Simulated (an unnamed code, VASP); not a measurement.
# Cross-check of SnO2 (Cassiterite) between VASP and the unnamed code, part 2 of 2

One calculation is typed for both programs; each brings its own data sets. How far apart do they land? The cell is taken from a series of runs on this material, whose earlier steps may have relaxed, scaled, displaced or heated it; both programs get it as it stands.

VASP 6.6.1 and the unnamed code.

So far: The structure; VASP: dielectric response, LDA.

### 3. The unnamed code: dielectric response, LDA

Level of this step: the unnamed code beside VASP: Kohn-Sham DFT, plane waves, LDA (unnamed code).

The unnamed code runs on its PAW soft_1 files.

The same cell, functional (in two slightly different forms) and mesh now go to the unnamed code, which takes its cutoff from its data sets.

The input, input.yaml:

```yaml
crystal:
  lattice:
    - [4.738, 0.0, 0.0]
    - [0.0, 4.738, 0.0]
    - [0.0, 0.0, 3.1865]
  atoms:
    - { symbol: Sn, position: [0.0, 0.0, 0.0] }
    - { symbol: Sn, position: [0.5, 0.5, 0.5] }
    - { symbol: O, position: [0.3071, 0.3071, 0.0] }
    - { symbol: O, position: [0.1929, 0.8071, 0.5] }
    - { symbol: O, position: [0.6929, 0.6929, 0.0] }
    - { symbol: O, position: [0.8071, 0.1929, 0.5] }
kpoints:
  mp_grid: { grid: [5, 5, 7] }
scf:
  occupations: { method: fixed }
hamiltonian:
  xc: lda
  pseudopotentials: { kind: paw, paw: { folder: soft_1 }, xc_functional: pbe }
dielectric: {}
```

Launch:

```
$ dft run input.yaml --threads 4 --pin off --max-ram 8192MiB --backend cpu --events-out ev --progress --plain --runs-dir out
```

Numbers of over 12 decimals in the logs are rounded to 6 here.

Log:

```text
Engine: dft, x86_64-unknown-linux-gnu
Pseudopotentials: kind: paw
Pseudopotential: Sn, paw, valence charge 14, recommended cutoff 420 eV (normal), soft_1/Sn.paw
Pseudopotential: O, paw, valence charge 6, recommended cutoff 420 eV (normal), soft_1/O.paw
Functional definition: SPW92
  exchange = slater_x
  correlation = pw_c
Crystal: 6 atoms, lattice volume = 71.533 Å³
Basis set: ecut = 420 eV, 1411 PW (Γ), exchange–correlation on 64×64×48 points (8 copies of the dense FFT grid, shifted against one another)
Bands: 32, of which v1, the nominal top of the filled ones, is band 26 counted from 1 (25 counted from 0)
Symmetry: 16 space group operations
k-points: 54 of 175 (irreducible under 2 space group operations, time reversal used)
Non-local potential: Sn, projectors of the file, l = 0: 2, l = 1: 2, l = 2: 2, l = 3: 1
Non-local potential: O, projectors of the file, l = 0: 2, l = 1: 2, l = 2: 1
PAW form: soft (Blöchl's): semilocal exchange-correlation on the pseudo side does not see the compensation charge
PAW frozen core: Sn, regenerated for the run's functional, and the local potential with it (the file was generated under x = pbe(κ = 0.804, μ = 0.219515), c = pbe(β = 0.066725))
PAW frozen core: O, regenerated for the run's functional, and the local potential with it (the file was generated under x = pbe(κ = 0.804, μ = 0.219515), c = pbe(β = 0.066725))
PAW one-centre angular grid: Sn, 590 points (default); XC on 64 Gauss nodes
PAW one-centre angular grid: O, 110 points (default); XC on 64 Gauss nodes
Initial density: superposition of atomic densities (chi_scale 0.1, normalization cell, long waves kept (reshape's long-wave potential 0.00 eV rms))
Initial wavefunctions: pseudopotential atomic-orbital guess
Functional: x = slater, c = lda
SCF iter   1: F=—  HF=-13981.254877 eV  |F-HF|=—  |Δ(HF+E_count)|=         —  Δρ=6.92e-2  dr2=2.59e0  ethr=3.10e-3  ⟨swp⟩=4.1  Hψ=6614  notcnv=0  defer=214
preconditioner: auto → Resta (q_TF=auto, 2.587 Å⁻¹)  ε∞=3.5  [insulator: Δε(μ)=1.575 eV  Ē_g=19.951 eV  n_scr=18 (ndim 8)  ℏωp=31.7 eV  f_vac=0.000  ε∞_Penn≈3.5]
SCF iter   2: F=—  HF=-13980.661806 eV  |F-HF|=—  |Δ(HF+E_count)|=   5.93e-1  Δρ=3.41e-2  dr2=4.35e-1  ethr=3.10e-3  ⟨swp⟩=2.9  Hψ=3622  notcnv=0  defer=214
SCF iter   3: F=—  HF=-13980.554869 eV  |F-HF|=—  |Δ(HF+E_count)|=   1.07e-1  Δρ=1.05e-2  dr2=7.16e-2  ethr=8.36e-4  ⟨swp⟩=3.0  Hψ=3041  notcnv=0  defer=216
SCF iter   4: F=—  HF=-13980.537045 eV  |F-HF|=—  |Δ(HF+E_count)|=   1.78e-2  Δρ=1.92e-3  dr2=1.87e-3  ethr=1.38e-4  ⟨swp⟩=2.0  Hψ=2304  notcnv=0  defer=216
SCF iter   5: F=—  HF=-13980.537313 eV  |F-HF|=—  |Δ(HF+E_count)|=   2.68e-4  Δρ=5.75e-4  dr2=1.67e-4  ethr=3.59e-6  ⟨swp⟩=2.4  Hψ=2499  notcnv=0  defer=216
SCF iter   6: F=—  HF=-13980.537344 eV  |F-HF|=—  |Δ(HF+E_count)|=   3.07e-5  Δρ=6.82e-5  dr2=2.42e-6  ethr=3.21e-7  ⟨swp⟩=2.2  Hψ=2521  notcnv=0  defer=179
SCF iter   7: F=—  HF=-13980.537347 eV  |F-HF|=—  |Δ(HF+E_count)|=   3.17e-6  Δρ=8.77e-6  dr2=7.11e-8  ethr=4.65e-9  ⟨swp⟩=2.1  Hψ=2338  notcnv=0  defer=93
SCF iter   8: F=—  HF=-13980.537347 eV  |F-HF|=—  |Δ(HF+E_count)|=   7.62e-9  Δρ=1.81e-6  dr2=2.25e-9  ethr=1.37e-10  ⟨swp⟩=2.8  Hψ=3016  notcnv=0  defer=93
SCF iter   9: F=-13980.537347 eV  HF=-13980.537347 eV  |F-HF|=1.64e-11  |Δ(HF+E_count)|=  3.17e-10  Δρ=3.37e-7  dr2=6.60e-11  ethr=1.00e-12  ⟨swp⟩=8.4  Hψ=7848  notcnv=0
SCF 1 converged in 9 iterations: F = -13980.537347 eV  dr2 = 6.60e-11
  greatest PAW one-centre occupation: 0.997 electrons in one spin orbital (limit 2), on the Sn atom at site 0 (counted from 0), in its partial waves of l = 2
NSCF: frozen V_eff on 7 k-points
DFPT response loops at Γ: preconditioner auto → Resta (q_TF=auto, 2.587 Å⁻¹)  ε∞=7.3 (no band partly filled); β = 1.00, the filter's whole step (`scf.mixing.beta` (0.50) is not read by the response loops at its default; to damp them type it under 1.00, their step now; it binds the ground state too); Broyden in place of MSR1
── the response to a field inside a basis, on 6×6×8 k-points: an SCF that follows is theirs, and a resumed run solves both again ──
Bands: 27, of which v1, the nominal top of the filled ones, is band 26 counted from 1 (25 counted from 0)
k-points: 24 of 288
Initial density: handed on by an earlier stage of this run
Initial wavefunctions: pseudopotential atomic-orbital guess (no wavefunctions were taken with the density)
Eigensolver: Dense (24 Hₖ)
SCF iter   1: F=—  HF=-13980.450467 eV  |F-HF|=—  |Δ(HF+E_count)|=         —  Δρ=4.35e-4  dr2=3.29e-5  ethr=1.00e-1
preconditioner: auto → Resta (q_TF=auto, 2.587 Å⁻¹)  ε∞=4.8  [insulator: Δε(μ)=1.854 eV  Ē_g=16.206 eV  n_scr=18 (ndim 8)  ℏωp=31.7 eV  f_vac=0.018  ε∞_Penn≈4.8]
SCF iter   2: F=—  HF=-13980.450461 eV  |F-HF|=—  |Δ(HF+E_count)|=   5.98e-6  Δρ=1.95e-4  dr2=9.99e-6  ethr=6.33e-8
SCF iter   3: F=—  HF=-13980.450460 eV  |F-HF|=—  |Δ(HF+E_count)|=   1.16e-6  Δρ=6.45e-5  dr2=1.07e-6  ethr=1.92e-8
SCF iter   4: F=-13980.450460 eV  HF=-13980.450460 eV  |F-HF|=7.62e-9  |Δ(HF+E_count)|=   1.64e-7  Δρ=9.07e-6  dr2=6.80e-8  ethr=2.06e-9
SCF 1 converged in 4 iterations: F = -13980.450460 eV  dr2 = 6.80e-8
  greatest PAW one-centre occupation: 0.997 electrons in one spin orbital (limit 2), on the Sn atom at site 1 (counted from 0), in its partial waves of l = 2
DFPT response loops at Γ: preconditioner auto → Resta (q_TF=auto, 2.587 Å⁻¹)  ε∞=5.7 (no band partly filled); β = 1.00, the filter's whole step (`scf.mixing.beta` (0.50) is not read by the response loops at its default; to damp them type it under 1.00, their step now; it binds the ground state too); Broyden in place of MSR1
SCF converged after 9 iterations
Free energy (F): -13980.537347 eV
Harris-Foulkes:  -13980.537347 eV  (|F-HF|=1.64e-11)
Internal energy: -13980.537347 eV  (E = F + TS)
E sigma→0 (E₀):  -13980.537347 eV
Fermi energy:    9.195291 eV
--- Per-component energies (eV) ---
  E_band       = -129.292093
  E_kinetic    = 1016.736716
  E_local      = -3173.222894  (includes V_loc(G=0)·N_el)
  E_nonlocal   = 518.393311
  E_hartree    = 1436.794246
  E_xc         = -529.894722
  E_vxc        = -523.024544  (∫ρ·V_xc dr)
  E_paw        = -9067.733693  (= ΣΔE_a)
  E_vpaw       = -841.766956  (= ΣTr[D̂ρ^β])
  E_aug_tail   = 0.004001  (compensation charges beyond the density's cutoff)
  E_ewald      = -4182.851779
  E_core_change = 1.237468  (= ΣΔE_core)
  E_smearing   = -0.000000  (= −TS)
  E_closure    = -0.000000  (closes the sum)
  Σ components = -13980.537347   (vs F -13980.537347, Δ=0.00e0)
--- Band table (eV; the first three rows and the last of 54) ---
  k-point 0: bands = [... 22 lower, 7.9414, 8.3981, 8.3981, 9.1953, 10.3352, 15.1100, 15.3133, 15.3133, ... 2 higher]
  k-point 1: bands = [... 22 lower, 7.2032, 8.4319, 8.4319, 9.0205, 11.5262, 15.5118, 16.1456, 16.1456, ... 2 higher]
  k-point 2: bands = [... 22 lower, 6.5466, 8.2795, 8.2795, 8.5366, 13.3327, 15.9552, 17.7257, 17.8273, ... 2 higher]
  k-point 53: bands = [... 22 lower, 7.9197, 8.1422, 8.3170, 8.4931, 13.8494, 14.2045, 16.9945, 17.0229, ... 2 higher]
--- Dielectric response (ions clamped): 3 representative field directions + reference, inside a basis on a mesh of 288 k-points (Σ response iterations 18) ---
  ε∞ (high-frequency dielectric tensor):
        4.446455     0.000000     0.000000
        0.000000     4.446455     0.000000
        0.000000     0.000000     4.782137
  Born effective charges Z* (e; rows j = field, columns β = displacement):
    site 0:
         4.11661    0.47294    0.00000
         0.47294    4.11661    0.00000
         0.00000    0.00000    4.53155
    site 1:
         4.11661   -0.47294    0.00000
        -0.47294    4.11661    0.00000
         0.00000    0.00000    4.53155
    site 2:
        -2.05831   -0.73183   -0.00000
        -0.73183   -2.05831   -0.00000
        -0.00000   -0.00000   -2.26578
    site 3:
        -2.05831    0.73183   -0.00000
         0.73183   -2.05831   -0.00000
        -0.00000   -0.00000   -2.26578
    site 4:
        -2.05831   -0.73183   -0.00000
        -0.73183   -2.05831   -0.00000
        -0.00000   -0.00000   -2.26578
    site 5:
        -2.05831    0.73183   -0.00000
         0.73183   -2.05831   -0.00000
        -0.00000   -0.00000   -2.26578
  Z* charge neutrality: 1.292e-2 e pre-enforcement
  solved inside a basis spanned on kpoints, on 6×6×8 k-points, its susceptibility summed on 10×10×14: ε∞ is read to err by 2.2e-2, Z* by 4.0e-2 e (field_mesh: kpoints solves on kpoints); Z* is corrected for what the basis lacks
```

Wall time 66 s (4 threads of Intel Xeon at 2.50GHz (Skylake/Cascade Lake), shared host); peak memory 0.78 GiB.

In the SCF lines HF is the Harris–Foulkes energy and dr2 the Hartree energy of the density residual, in eV; the loop may stop once dr2 is under the threshold and the program's other checks hold. Hψ counts applications of the Hamiltonian.

### 4. Differences

Known differences besides the potentials themselves: the two LDA forms differ slightly; fixed occupations in the unnamed code, narrow Gaussian smearing in VASP; VASP's response is taken on the typed mesh, the unnamed code refines its own for the field response alone; the cutoff is 420 eV in the unnamed code and 520 eV in VASP; VASP's log shows a relativistic correction to its local exchange, the unnamed code's none. Total energies have different zeros and are not compared.

Compared:

```tsv
quantity	unnamed code	VASP	difference
ε∞ xx	4.45	4.39	+1.24 %
ε∞ yy	4.45	4.39	+1.24 %
ε∞ zz	4.78	4.65	+2.79 %
```

### 5. Summary of results

```yaml
difference_in_eps_infinity_zz_dielectric_response_lda: 2.8 %
```

**Reading.** The difference in ε∞ zz is 2.8 % (dielectric response, LDA), within the 5 % picked in this series as the mark of a large difference. 1 further pair of this series is not shown here. How closely two codes agree says nothing of how well the functional describes the real material.

[Lines on the potential files, build, host, timing and source positions are cut from VASP's logs without a mark.]

[Logs are printed without paths, hosts, clocks, repeated set-up lines and the standing remarks that a program may print on its own settings, such as how far it seeks lower states.]

[Hosts, paths, dates, database ids (printed as entryN), source tags and the programs' standing remarks are cut or masked in the printed files.]

[VASP runs that did not converge can be left out without a line of their own.]
